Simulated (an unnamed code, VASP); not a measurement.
# GeS in two plane-wave programs, part 2 of 2

Aim: how closely do two programs agree when they are given the same cell, functional and k mesh? Of the first pair: The cell is taken from a series of runs on this material, whose earlier steps may have relaxed, scaled, displaced or heated it; both programs get it as it stands.

VASP 6.6.1 and the unnamed code.

So far: The starting structure; VASP: relaxation of cell and atoms, LDA, pair 1; the unnamed code: relaxation of cell and atoms, LDA, pair 1; Differences.

## (5) VASP: relaxation of cell and atoms, LDA, pair 2

Level of this step: LDA; plane waves and PAW (Ge_d, S) (VASP).

The relaxed volume is the usual yardstick between codes: in a stiff, nearly cubic crystal its relative difference is about their pressure difference at one cell divided by the bulk modulus. Its start cell is another than that of the pair before, and may be another structure of the material.

File INCAR:

```
SYSTEM = GeS
PREC = Accurate
ENCUT = 500
EDIFF = 1E-07
NELM = 120
ISMEAR = 0
SIGMA = 0.02
LREAL = .FALSE.
ALGO = Normal
GGA = CA
NBANDS = 26
LORBIT = 11
LWAVE = .FALSE.
LCHARG = .FALSE.
ISIF = 3
IBRION = 2
NSW = 80
EDIFFG = -0.005
LASPH = .TRUE.
GGA_COMPAT = .FALSE.
NELMIN = 4
KPAR = 2
```

File POSCAR:

```
GeS
1.0
    1.8912245282     -5.2081179989      0.0000000000
    1.8912245282      5.2081179989      0.0000000000
    0.0000000000      0.0000000000      3.7632970668
Ge S
2 2
Direct
    0.8705807977      0.1294192023      0.7499999353
    0.1294192023      0.8705807977      0.2500000647
    0.6433483392      0.3566516608      0.7499999353
    0.3566516608      0.6433483392      0.2500000647
```

File KPOINTS:

```
Automatic mesh
0
Gamma
10 10 10
0 0 0
```

PAW data sets: Ge_d and S (LDA family, release 64).

On the command line:

```
$ mpirun -np 2 vasp_std
```

Numbers of over 12 decimals in the logs are rounded to 6 here.

Log:

```text
[... set-up lines as in an earlier step ...]
 entering main loop
       N       E                     dE             d eps       ncg     rms          rms(c)
DAV:   1     0.327649857700E+03    0.32765E+03   -0.19687E+04 11236   0.341E+03
DAV:   2     0.332946130489E+02   -0.29436E+03   -0.28678E+03  9848   0.678E+02
DAV:   3    -0.186960448710E+02   -0.51991E+02   -0.51045E+02 11748   0.172E+02
DAV:   4    -0.211560333300E+02   -0.24600E+01   -0.24477E+01 11442   0.401E+01
[...]
DAV:  11    -0.208192140177E+02   -0.78786E-06   -0.32927E-05 13638   0.476E-02    0.225E-02
DAV:  12    -0.208192138976E+02    0.12017E-06   -0.35126E-06 10532   0.959E-03    0.439E-03
DAV:  13    -0.208192139019E+02   -0.43037E-08   -0.65440E-07 10074   0.537E-03
   1 F= -.20819214E+02 E0= -.20819213E+02  d E =-.208192E+02
[...]
N       E                     dE             d eps       ncg     rms          rms(c)
DAV:   1    -0.208201537977E+02   -0.93990E-03   -0.14640E-02 12208   0.181E+00    0.191E-01
[...]
DAV:   4    -0.208192188652E+02    0.15537E-04   -0.36720E-05 12256   0.642E-02    0.911E-03
DAV:   5    -0.208192171900E+02    0.16752E-05   -0.33385E-06 10722   0.123E-02    0.520E-03
DAV:   6    -0.208192171569E+02    0.33148E-07   -0.19545E-07  7066   0.631E-03
   2 F= -.20819217E+02 E0= -.20819216E+02  d E =-.325501E-05
 trial-energy change:   -0.000003  1 .order    0.000002   -0.000077    0.000081
 step:   0.5362(harm=  0.4890)  dis= 0.00005  next Energy=   -20.819235 (dE=-0.215E-04)
[...]
N       E                     dE             d eps       ncg     rms          rms(c)
DAV:   1    -0.208194316593E+02   -0.21447E-03   -0.31418E-03 12256   0.843E-01    0.893E-02
DAV:   2    -0.208192795438E+02    0.15212E-03   -0.25544E-04 12914   0.221E-01    0.430E-02
DAV:   3    -0.208192329082E+02    0.46636E-04   -0.96946E-05 13070   0.133E-01    0.110E-02
DAV:   4    -0.208192295410E+02    0.33673E-05   -0.79204E-06 12266   0.299E-02    0.418E-03
DAV:   5    -0.208192291844E+02    0.35660E-06   -0.70979E-07 10022   0.570E-03    0.240E-03
DAV:   6    -0.208192291776E+02    0.67857E-08   -0.44696E-08  5174   0.313E-03
   3 F= -.20819229E+02 E0= -.20819228E+02  d E =-.152757E-04
[...]
reached required accuracy - stopping structural energy minimisation
```

OUTCAR, selected parts (step 5):

```text
  Total       -0.0081430     -0.0113807     -0.0088804      0.0000000      0.0000000      0.0000000
  in kB       -0.1761395     -0.2461727     -0.1920903      0.0000000      0.0000000      0.0000000
  external PRESSURE =      -0.2048008 kB  Pullay stress =       0.0000000 kB

 POSITION                                       TOTAL-FORCE (eV/Angst)
 -----------------------------------------------------------------------------------
      1.89072     -3.85862      2.82176         0.000000     -0.004562      0.000000
      1.89072      3.85862      0.94059         0.000000      0.004562     -0.000000
      1.89072     -1.49266      2.82176         0.000000      0.003766     -0.000000
      1.89072      1.49266      0.94059         0.000000     -0.003766      0.000000
 -----------------------------------------------------------------------------------
    total drift:                                0.000253      0.000000      0.000003

  FREE ENERGIE OF THE ION-ELECTRON SYSTEM (eV)
  ---------------------------------------------------
  free  energy   TOTEN  =       -20.8192291776 eV

  energy  without entropy=      -20.8192271033  energy(sigma->0) =      -20.81922814

[... 2 parts as in an earlier step ...]

[... 2 further parts left out ...]
[key lines of the parts left out:]
E-fermi :   6.2516
```

## (6) the unnamed code: relaxation of cell and atoms, LDA, pair 2

Its own start cell and the same functional (in two slightly different forms), mesh and smearing now go to the unnamed code, which takes its cutoff from its data sets.

The two relaxations start from unlike cells of this crystal, so only their ends are compared.

File input.yaml:

```yaml
crystal:
  lattice:
    - [1.934119, -5.528998, 0.0]
    - [1.934119, 5.528998, 0.0]
    - [0.0, 0.0, 3.861751]
  atoms:
    - { symbol: Ge, position: [0.8617, 0.1383, 0.75] }
    - { symbol: Ge, position: [0.1383, 0.8617, 0.25] }
    - { symbol: S, position: [0.649097, 0.350903, 0.75] }
    - { symbol: S, position: [0.350903, 0.649097, 0.25] }
kpoints:
  mp_grid: { grid: [10, 10, 10] }
hamiltonian:
  xc: lda
scf:
  occupations: { method: gaussian, width: 0.02 }
output:
  forces: true
  stress: true
  eigenvalues: true
relax:
  adjacent_minimum: "off"
  f_tol: 0.005
  max_steps: 80
  cell: { stress_tol: 0.05 }
```

On the command line:

```
$ dft run input.yaml --threads 2 --pin off --max-ram 5120MiB --backend cpu --events-out ev --progress --plain --runs-dir out
```

Log:

```text
[...]
Crystal: 4 atoms, lattice volume = 82.593 Å³
Basis set: ecut = 420 eV, 1637 PW (Γ)
Bands: 24, of which v1, the nominal top of the filled ones, is band 20 counted from 1 (19 counted from 0)
Symmetry: 8 space group operations
[...]
k-points: 186 of 1000
[...]
--- Relaxed structure (7 steps of the walk, 6 accepted, 1 SCFs on fresh bases) ---
[...]
cell:  # Å, volume = 74.0781 Å³
    - [1.890297, -5.208383, 0.0]
    - [1.890297, 5.208383, 0.0]
    - [0.0, 0.0, 3.762070]
  atoms:
    - { symbol: Ge, position: [0.870625, 0.129375, 0.750000] }
    - { symbol: Ge, position: [0.129375, 0.870625, 0.250000] }
    - { symbol: S, position: [0.643495, 0.356505, 0.750000] }
    - { symbol: S, position: [0.356505, 0.643495, 0.250000] }
[key lines of the parts left out:]
SCF converged after 6 iterations
Free energy (F): -10171.584116 eV
Fermi energy:    9.039704 eV
P = ⅓ Tr σ = 0.0022 GPa (0.022 kbar)
```

Elapsed: 26 s, on 2 threads of AMD EPYC 9R45 (Zen 5), shared host.

## (7) Comparison

The two programs side by side:

```csv
quantity,unnamed code,VASP,difference
volume (Å³),74.08,74.07,+0.01 %
"edge a after relaxation, in the typed setting (Å)",5.541,5.539,+0.03 %
"edge c after relaxation, in the typed setting (Å)",3.762,3.762,-0.01 %
```

## (8) What came out

| Property | Result |
| --- | --- |
| difference in edge a after relaxation, in the typed setting (relaxation of cell and atoms, LDA, pair 1) | 0.072 % |
| difference in edge a after relaxation, in the typed setting (relaxation of cell and atoms, LDA, pair 2) | 0.034 % |

The difference in edge a after relaxation, in the typed setting is 0.072 % (relaxation of cell and atoms, LDA, pair 1), within the 1.2 % picked in this series as the mark of a large difference, as far as the stopping tolerances let one tell. How closely two codes agree says nothing of how well the functional describes the real material.

[Lines on the potential files, build, host, timing and source positions are cut from VASP's logs without a mark.]

[Logs are printed without paths, hosts, clocks, repeated set-up lines and the standing remarks that a program may print on its own settings, such as how far it seeks lower states.]

[Hosts, paths, dates, database ids (printed as entryN), source tags and the programs' standing remarks are cut or masked in the printed files.]

[VASP runs that did not converge can be left out without a line of their own.]
